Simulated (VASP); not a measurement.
# Y2In (P6_3/mmc) in VASP: notebook

Runs on Y2In. Level: r2SCAN. Tasks: single point.

Everything below comes from runs of VASP 6.6.1. Logs are shortened: lines on timing, memory, paths and dates and some standing lists are left out, and cuts for length are marked.

## 1. The cell of the first run

It takes space group P6_3/mmc (No. 194, hexagonal). The conventional cell has a = 5.388 Å, b = 5.388 Å, c = 6.791 Å, α = 90.00°, β = 90.00°, γ = 120.00°. Within 4.1 Å of Y (site symmetry -6m2) lie 5 In at 3.11 to 3.40 Å and 6 Y at 3.54 Å. Within 4.5 Å of Y (site symmetry -3m) lie 8 Y at 3.40 to 3.54 Å and 6 In at 3.54 Å. In (site symmetry -6m2) has 11 Y at 3.11 to 3.54 Å within 4.1 Å.

## 2. Single point, r2SCAN

File POSCAR:

```
Y2In
1.0
    5.3876269801      0.0000000000      0.0000000000
   -2.6938134900      4.6658218309      0.0000000000
    0.0000000000      0.0000000000      6.7905661051
Y In
4 2
Direct
    0.3333333333      0.6666666667      0.7500000000
    0.6666666667      0.3333333333      0.2500000000
    0.0000000000      0.0000000000      0.0000000000
    0.0000000000      0.0000000000      0.5000000000
    0.3333333333      0.6666666667      0.2500000000
    0.6666666667      0.3333333333      0.7500000000
```

File INCAR.step1:

```
SYSTEM = Y2In
PREC     = Accurate       ! precision mode
ENCUT    = 520            ! plane-wave cutoff, eV
ISMEAR   = -1             ! smearing method
SIGMA    = 0.1            ! smearing width, eV
LREAL    = .FALSE.        ! projectors in reciprocal space
LASPH    = .TRUE.         ! aspherical terms in the spheres
NELM     = 60             ! most SCF steps
NBANDS   = 44             ! bands
GGA      = PE             ! functional
ALGO     = Normal         ! electronic algorithm
EDIFF    = 1E-4           ! SCF threshold, eV
LWAVE    = .TRUE.         ! write WAVECAR
LCHARG   = .FALSE.        ! write CHGCAR
```

File INCAR.step2:

```
SYSTEM = Y2In
PREC     = Accurate       ! precision mode
ENCUT    = 520            ! plane-wave cutoff, eV
EDIFF    = 1E-6           ! SCF threshold, eV
ISMEAR   = -1             ! smearing method
SIGMA    = 0.1            ! smearing width, eV
LREAL    = .FALSE.        ! projectors in reciprocal space
LASPH    = .TRUE.         ! aspherical terms in the spheres
NELM     = 60             ! most SCF steps
ALGO     = Normal         ! electronic algorithm
ISIF     = 2              ! what is computed and relaxed
LWAVE    = .FALSE.        ! write WAVECAR
LCHARG   = .TRUE.         ! write CHGCAR
METAGGA  = R2SCAN         ! meta-GGA
LMIXTAU  = .TRUE.       
LELF     = .TRUE.         ! ELF
LVHAR    = .TRUE.       
NBANDS   = 44             ! bands
ISTART   = 1
```

File KPOINTS:

```
Automatic mesh
0
G
  7 7 5
  0 0 0
```

Potentials or basis: VASP PAW PBE potentials, release 64 (Y_sv, In_d).

Launch:

```sh
cat potpaw_PBE.64/Y_sv/POTCAR potpaw_PBE.64/In_d/POTCAR > POTCAR
cp INCAR.step1 INCAR
mpirun -np 1 vasp_std > vasp.out
cp INCAR.step2 INCAR
mpirun -np 1 vasp_std > vasp.out
```

OUTCAR:

```text
SYSTEM = Y2In
   PREC = Accurate
   ENCUT = 520
   EDIFF = 1E-6
   ISMEAR = -1
   LREAL = .FALSE.
   LASPH = .TRUE.
   NELM = 60
   ISIF = 2
   METAGGA = R2SCAN
   ISTART = 1

 ion  position               nearest neighbor table
   1  0.333  0.667  0.750-   6 3.11   6 3.11   6 3.11   5 3.40   5 3.40   3 3.54   4 3.54   4 3.54
                             3 3.54   4 3.54   3 3.54
   2  0.667  0.333  0.250-   5 3.11   5 3.11   5 3.11   6 3.40   6 3.40   3 3.54   4 3.54   3 3.54
                             4 3.54   3 3.54   4 3.54
   3  0.000  0.000  0.000-   4 3.40   4 3.40   1 3.54   5 3.54   6 3.54   2 3.54   1 3.54   5 3.54
                             2 3.54   6 3.54   2 3.54   6 3.54   1 3.54   5 3.54
   4  0.000  0.000  0.500-   3 3.40   3 3.40   1 3.54   5 3.54   6 3.54   2 3.54   1 3.54   5 3.54
                             2 3.54   6 3.54   2 3.54   6 3.54   1 3.54   5 3.54
   5  0.333  0.667  0.250-   2 3.11   2 3.11   2 3.11   1 3.40   1 3.40   3 3.54   4 3.54   4 3.54
                             3 3.54   4 3.54   3 3.54
   6  0.667  0.333  0.750-   1 3.11   1 3.11   1 3.11   2 3.40   2 3.40   3 3.54   4 3.54   3 3.54
                             4 3.54   3 3.54   4 3.54

  LATTYP: Found a hexagonal cell.
 ALAT       =     5.3876269801
 C/A-ratio  =     1.2604001966

  Lattice vectors:

 A1 = (   5.3876269801,   0.0000000000,   0.0000000000)
 A2 = (  -2.6938134900,   4.6658218309,   0.0000000000)
 A3 = (   0.0000000000,   0.0000000000,   6.7905661051)

Analysis of symmetry for initial positions (statically):
=====================================================================
 Subroutine PRICEL returns:
 Original cell was already a primitive cell.

 Routine SETGRP: Setting up the symmetry group for a
 hexagonal supercell.

 Subroutine GETGRP returns: Found 24 space group operations
 (whereof 12 operations were pure point group operations)
 out of a pool of 24 trial point group operations.

The static configuration has the point symmetry D_3d.
 The point group associated with its full space group is D_6h.

Analysis of symmetry for dynamics (positions and initial velocities):
=====================================================================
 Subroutine PRICEL returns:
 Original cell was already a primitive cell.

 Routine SETGRP: Setting up the symmetry group for a
 hexagonal supercell.

 Subroutine GETGRP returns: Found 24 space group operations
 (whereof 12 operations were pure point group operations)
 out of a pool of 24 trial point group operations.

The dynamic configuration has the point symmetry D_3d.
 The point group associated with its full space group is D_6h.

 Subroutine INISYM returns: Found 24 space group operations
 (whereof 12 operations are pure point group operations),
 and found     1 'primitive' translations

----------------------------------------------------------------------------------------

                                     Primitive cell

  volume of cell :     170.6993

  direct lattice vectors                    reciprocal lattice vectors
     5.387626980  0.000000000  0.000000000     0.185610474  0.107162257  0.000000000
    -2.693813490  4.665821831  0.000000000     0.000000000  0.214324515  0.000000000
     0.000000000  0.000000000  6.790566105     0.000000000  0.000000000  0.147263127

  length of vectors
     5.387626980  5.387626980  6.790566105     0.214324515  0.214324515  0.147263127

  position of ions in fractional coordinates (direct lattice)
     0.333333333  0.666666667  0.750000000
     0.666666667  0.333333333  0.250000000
     0.000000000  0.000000000  0.000000000
     0.000000000  0.000000000  0.500000000
     0.333333333  0.666666667  0.250000000
     0.666666667  0.333333333  0.750000000

  ion indices of the primitive-cell ions
   primitive index   ion index
                 1           1
                 2           2
                 3           3
                 4           4
                 5           5
                 6           6

----------------------------------------------------------------------------------------

 KPOINTS: Automatic mesh

Automatic generation of k-mesh.
 Grid dimensions read from file:
 generate k-points for:    7    7    5

 Generating k-lattice:

  Cartesian coordinates                     Fractional coordinates (reciprocal lattice)
     0.026515782  0.015308894  0.000000000     0.142857143 -0.000000000  0.000000000
     0.000000000  0.030617788  0.000000000     0.000000000  0.142857143  0.000000000
     0.000000000  0.000000000  0.029452625     0.000000000  0.000000000  0.200000000

  Length of vectors
     0.030617788  0.030617788  0.029452625

  Shift w.r.t. Gamma in fractional coordinates (k-lattice)
     0.000000000  0.000000000  0.000000000

 Subroutine IBZKPT returns following result:
 ===========================================

 Found     24 irreducible k-points:

 Following reciprocal coordinates:
            Coordinates               Weight
  0.000000  0.000000  0.000000      1.000000
  0.142857  0.000000  0.000000      6.000000
  0.285714  0.000000  0.000000      6.000000
  0.428571  0.000000  0.000000      6.000000
  0.142857  0.142857  0.000000      6.000000
  0.285714  0.142857  0.000000     12.000000
[... 16 lines left out ...]
  0.428571  0.142857  0.400000     12.000000
  0.285714  0.285714  0.400000     12.000000
   k-points           NKPTS =     24   k-points in BZ     NKDIM =     24   number of bands    NBANDS=     44
   number of dos      NEDOS =    301   number of ions     NIONS =      6
   total plane-waves  NPLWV =  86400
   dimension x,y,z NGX =    40 NGY =   40 NGZ =   54
   dimension x,y,z NGXF=    80 NGYF=   80 NGZF=  108
   ions per type =               4   2
   NGX,Y,Z   is equivalent  to a cutoff of  12.34, 12.34, 13.22 a.u.
   NGXF,Y,Z  is equivalent  to a cutoff of  24.69, 24.69, 26.44 a.u.
 SYSTEM =  Y2In
   PREC   = accura    normal or accurate (medium, high low for compatibility)
   ISTART =      1    job   : 0-new  1-cont  2-samecut
   ICHARG =      0    charge: 1-file 2-atom 10-const
   ISPIN  =      1    spin polarized calculation?
   LNONCOLLINEAR =      F non collinear calculations
   LSORBIT =      F    spin-orbit coupling
   LASPH  =      T    aspherical Exc in radial PAW
   ENCUT  =  520.0 eV  38.22 Ry    6.18 a.u.  10.02 10.02 12.63*2*pi/ulx,y,z
   NELM   =     60;   NELMIN=  2; NELMDL=  0     # of ELM steps
   EDIFF  = 0.1E-05   stopping-criterion for ELM
   LREAL  =      F    real-space projection
   EDIFFG = 0.1E-04   stopping-criterion for IOM
   NSW    =      0    number of steps for IOM
   IBRION =     -1    ionic relax: 0-MD 1-quasi-New 2-CG
   NFREE  =      0    steps in history (QN), initial steepest desc. (CG)
   ISIF   =      2    stress and relaxation
   ISYM   =      2    0-nonsym 1-usesym 2-fastsym
   POTIM  = 0.5000    time-step for ionic-motion
   TEBEG  =    0.0;   TEEND  =   0.0 temperature during run
   PSTRESS=    0.0 pullay stress
   NELECT =      70.0000    total number of electrons
   NUPDOWN=      -1.0000    fix difference up-down
   EMIN   =  10.00;   EMAX   =-10.00  energy-range for DOS
   EFERMI =   0.00;   METHOD = LEGACY
   ISMEAR =    -1;   SIGMA  =   0.10  broadening in eV -4-tet -1-fermi 0-gaus
   EFERMI_NEDOS =   21; number of points for ismear=-14 and -15
   IALGO  =     38    algorithm
   IMIX   =      4    mixing-type and parameters
     AMIX     =   0.40;   BMIX     =  1.00
     AMIX_MAG =   1.60;   BMIX_MAG =  1.00
  volume/ion in A,a.u.               =      28.45       191.99
  Fermi-wavevector in a.u.,A,eV,Ry     =   1.216271  2.298419 20.127299  1.479315
  Thomas-Fermi vector in A             =   2.351630
   LORBIT       =      0    0 simple, 1 ext, 2 COOP (PROOUT), +10 PAW based schemes
   METAGGA = R2SCAN    functional components
   LHFCALC =     F    Hartree Fock is set to
   AEXX    =    0.0000 exact exchange contribution
   IVDW    =     0    specifies the selected vdW correction
   LEPSILON=     F    determine dielectric tensor
   LRPA    =     F    only Hartree local field effects (RPA)
 non-spin polarized calculation
  energy-cutoff  :      520.00
  volume of cell :      170.70
 maximum number of plane-waves:      4639
   NGX = 21   NGY = 21   NGZ = 25

 number of electron      70.0000005 magnetization

 Free energy of the ion-electron system (eV)
  ---------------------------------------------------
  ext. energy  EPLUGINS =         0.00000000
  ---------------------------------------------------
  free energy    TOTEN  =      -129.40606616 eV

  energy without entropy =     -129.18590583  energy(sigma->0) =     -129.29598600

 E-fermi :   4.9113     XC(G=0): -10.6792

 val. band max:        4.9059588561   @ k =   0.1429   0.0000   0.2000
 cond. band min:       4.9141702919   @ k =   0.0000   0.0000   0.0000
 fundamental gap:      0.0082114359
 Fermi energy:         4.9113171235

 k-point     1 :       0.0000    0.0000    0.0000
  band No.  band energies     occupation
      1     -39.6339      2.00000
      2     -39.5959      2.00000
      3     -39.5546      2.00000
      4     -39.5457      2.00000
      5     -19.1474      2.00000
      6     -19.1200      2.00000
[... 36 lines left out ...]
     43       7.8113      0.00000
     44       8.5305      0.00000

 k-point     2 :       0.1429    0.0000    0.0000
  band No.  band energies     occupation
      1     -39.6304      2.00000
      2     -39.5960      2.00000
      3     -39.5580      2.00000
      4     -39.5457      2.00000
      5     -19.1749      2.00000
      6     -19.1302      2.00000
[... 36 lines left out ...]
     43       7.6257      0.00000
     44       8.2453      0.00000

 k-point     3 :       0.2857    0.0000    0.0000
  band No.  band energies     occupation
      1     -39.6209      2.00000
      2     -39.5962      2.00000
      3     -39.5671      2.00000
      4     -39.5457      2.00000
      5     -19.2198      2.00000
      6     -19.1502      2.00000
[... 36 lines left out ...]
     43       7.6848      0.00000
     44       7.7459      0.00000

 k-point     4 :       0.4286    0.0000    0.0000
  band No.  band energies     occupation
      1     -39.6095      2.00000
      2     -39.5969      2.00000
      3     -39.5777      2.00000
      4     -39.5456      2.00000
      5     -19.2469      2.00000
      6     -19.1643      2.00000
[... 882 lines left out ...]
     43       7.2387      0.00000
     44       7.5991      0.00000

 k-point    23 :       0.4286    0.1429    0.4000
  band No.  band energies     occupation
      1     -39.5997      2.00000
      2     -39.5980      2.00000
      3     -39.5720      2.00000
      4     -39.5601      2.00000
      5     -19.1382      2.00000
      6     -19.1329      2.00000
[... 36 lines left out ...]
     43       7.4437      0.00000
     44       7.4758      0.00000

 k-point    24 :       0.2857    0.2857    0.4000
  band No.  band energies     occupation
      1     -39.5984      2.00000
      2     -39.5973      2.00000
      3     -39.5734      2.00000
      4     -39.5606      2.00000
      5     -19.1488      2.00000
      6     -19.1394      2.00000
[... 36 lines left out ...]
     43       7.4923      0.00000
     44       7.7968      0.00000

------------------------ aborting loop because EDIFF is reached ----------------------------------------

  FORCE on cell =-STRESS in cart. coord.  units (eV):
  Direction    XX          YY          ZZ          XY          YZ          ZX
  --------------------------------------------------------------------------------------
  -------------------------------------------------------------------------------------
  Total        0.1157964      0.1157964      0.1339926      0.0000000      0.0000000      0.0000000
  in kB        1.0868613      1.0868613      1.2576502      0.0000000      0.0000000      0.0000000
  external PRESSURE =       1.1437909 kB  Pullay stress =       0.0000000 kB

 VOLUME and BASIS-vectors are now :
 -----------------------------------------------------------------------------
  energy-cutoff  :      520.00
  volume of cell :      170.70
      direct lattice vectors                 reciprocal lattice vectors
     5.387626980  0.000000000  0.000000000     0.185610474  0.107162257  0.000000000
    -2.693813490  4.665821831  0.000000000     0.000000000  0.214324515  0.000000000
     0.000000000  0.000000000  6.790566105     0.000000000  0.000000000  0.147263127

 POSITION                                       TOTAL-FORCE (eV/Angst)
 -----------------------------------------------------------------------------------
     -0.00000      3.11055      5.09292         0.000000      0.000000      0.000000
      2.69381      1.55527      1.69764        -0.000000     -0.000000     -0.000000
      0.00000      0.00000      0.00000         0.000000      0.000000      0.000000
      0.00000      0.00000      3.39528         0.000000      0.000000      0.000000
     -0.00000      3.11055      1.69764         0.000000     -0.000000      0.000000
      2.69381      1.55527      5.09292        -0.000000      0.000000      0.000000
 -----------------------------------------------------------------------------------
    total drift:                               -0.000000      0.000000     -0.000000

  FREE ENERGIE OF THE ION-ELECTRON SYSTEM (eV)
  ---------------------------------------------------
  free  energy   TOTEN  =      -129.4060661628 eV

  energy  without entropy=     -129.1859058307  energy(sigma->0) =     -129.29598600
```

Run time: 7 min. Hardware: 1 thread of Intel Xeon 6975P-C (Granite Rapids), shared host; peak memory 0.41 GiB.

Results:

| Quantity | Value |
| --- | --- |
| Free energy | -129.4061 eV |
| Pressure | 0.1 GPa |
| Band gap on the k mesh | zero (bands 35 and 36 overlap by 0.62 eV) |

Caveat: the PAW data sets were made with another functional, which shifts forces and pressure a little; spin-orbit coupling is left out, which moves the levels of the heavy elements.

## 3. Single point, r2SCAN

POSCAR, as its differences from that of step 2:

```diff
@@ -2,5 +2,5 @@
 1.0
-    5.3876269801      0.0000000000      0.0000000000
-   -2.6938134900      4.6658218309      0.0000000000
-    0.0000000000      0.0000000000      6.7905661051
+    5.3876269795      0.0000000000      0.0000000000
+   -2.6938134898      4.6658218304      0.0000000000
+    0.0000000000      0.0000000000      6.7905661100
 Y In
```

File INCAR.step1:

```
ALGO = Normal
EDIFF = 1E-4
ENCUT = 520
GGA = PE
ISMEAR = -1
LASPH = T
LCHARG = F
LREAL = F
LWAVE = T
NBANDS = 44
NELM = 80
PREC = Accurate
SIGMA = 0.1
```

File INCAR.step2:

```
ALGO = Normal
EDIFF = 1E-7
ENCUT = 520
ISIF = 2
ISMEAR = -1
ISTART = 1
LASPH = T
LCHARG = F
LMIXTAU = T
LREAL = F
LWAVE = F
METAGGA = R2SCAN
NBANDS = 44
NELM = 80
PREC = Accurate
SIGMA = 0.1
```

File KPOINTS:

```
k-points
0
Gamma
  7 7 5
```

Potentials or basis: VASP PAW PBE potentials, release 64 (Y_sv, In_d).

Launch:

```sh
cat potpaw_PBE.64/Y_sv/POTCAR potpaw_PBE.64/In_d/POTCAR > POTCAR
cp INCAR.step1 INCAR
mpirun -np 1 vasp_std > vasp.out
cp INCAR.step2 INCAR
mpirun -np 1 vasp_std > vasp.out
```

It took 11 min on 1 thread of Intel Xeon 6975P-C (Granite Rapids), shared host; peak memory 0.4 GiB.

It converged, with:

```yaml
Free_energy: -129.4061 eV
Pressure: 0.0 GPa
Band_gap_on_the_k_mesh: zero (bands 35 and 36 overlap by 0.62 eV)
```

Levels at points of the mesh, in eV from the Fermi level:
| k point | band 31 | band 32 | band 33 | band 34 | band 35 | band 36 | band 37 | band 38 | band 39 | band 40 |
| --- | --- | --- | --- | --- | --- | --- | --- | --- | --- | --- |
| (0.00, 0.00, 0.00) | -2.15 | -0.87 | -0.85 | -0.85 | -0.30 | -0.30 | 0.00 | 0.00 | 1.94 | 2.37 |

Caveat: the PAW data sets were made with another functional, which shifts forces and pressure a little; spin-orbit coupling is left out, which moves the levels of the heavy elements.

## 4. Single point, r2SCAN

This run uses another cell than the first one, of 29.02 Å³/atom.

POSCAR, as its differences from that of step 3:

```diff
@@ -2,5 +2,5 @@
 1.0
-    5.3876269795      0.0000000000      0.0000000000
-   -2.6938134898      4.6658218304      0.0000000000
-    0.0000000000      0.0000000000      6.7905661100
+    5.4233076673     -0.0000000029      0.0000000000
+   -2.7116538311      4.6967222138      0.0000000000
+    0.0000000000      0.0000000000      6.8355380500
 Y In
```

File INCAR.step1:

```
SYSTEM = Y2In
ALGO = Normal
EDIFF = 1E-4
ENCUT = 520
GGA = PE
ISMEAR = -1
LASPH = .True.
LCHARG = .False.
LREAL = .False.
LWAVE = .True.
NBANDS = 44
NELM = 80
PREC = Accurate
SIGMA = 0.1
```

File INCAR.step2:

```
SYSTEM = Y2In
ALGO = Normal
EDIFF = 1E-6
ENCUT = 520
ISIF = 2
ISMEAR = -1
ISTART = 1
LASPH = .True.
LCHARG = .True.
LELF = .True.
LMIXTAU = .True.
LREAL = .False.
LVHAR = .True.
LWAVE = .False.
METAGGA = R2SCAN
NBANDS = 44
NELM = 80
PREC = Accurate
SIGMA = 0.1
```

File KPOINTS:

```
k-points
0
Gamma
  7 7 5
  0 0 0
```

Launch:

```sh
cat potpaw_PBE.64/Y_sv/POTCAR potpaw_PBE.64/In_d/POTCAR > POTCAR
cp INCAR.step1 INCAR
mpirun -np 1 vasp_std > vasp.out
cp INCAR.step2 INCAR
mpirun -np 1 vasp_std > vasp.out
```

Wall time 7.5 min (1 thread of Intel Xeon 6975P-C (Granite Rapids), shared host); peak memory 0.41 GiB.

It converged, with:

```yaml
Free_energy: -129.3950 eV
Pressure: -1.0 GPa
Band_gap_on_the_k_mesh: zero (bands 35 and 36 overlap by 0.60 eV)
```

Stress tensor (GPa, compression positive):
```
-1.07  0.00  0.00
 0.00 -1.07  0.00
 0.00  0.00 -0.90
```

Levels at points of the mesh, in eV from the Fermi level:
| k point | band 31 | band 32 | band 33 | band 34 | band 35 | band 36 | band 37 | band 38 | band 39 | band 40 |
| --- | --- | --- | --- | --- | --- | --- | --- | --- | --- | --- |
| (0.00, 0.00, 0.00) | -2.10 | -0.86 | -0.84 | -0.84 | -0.28 | -0.28 | 0.00 | 0.00 | 1.85 | 2.33 |

Caveat: the PAW data sets were made with another functional, which shifts forces and pressure a little; spin-orbit coupling is left out, which moves the levels of the heavy elements.
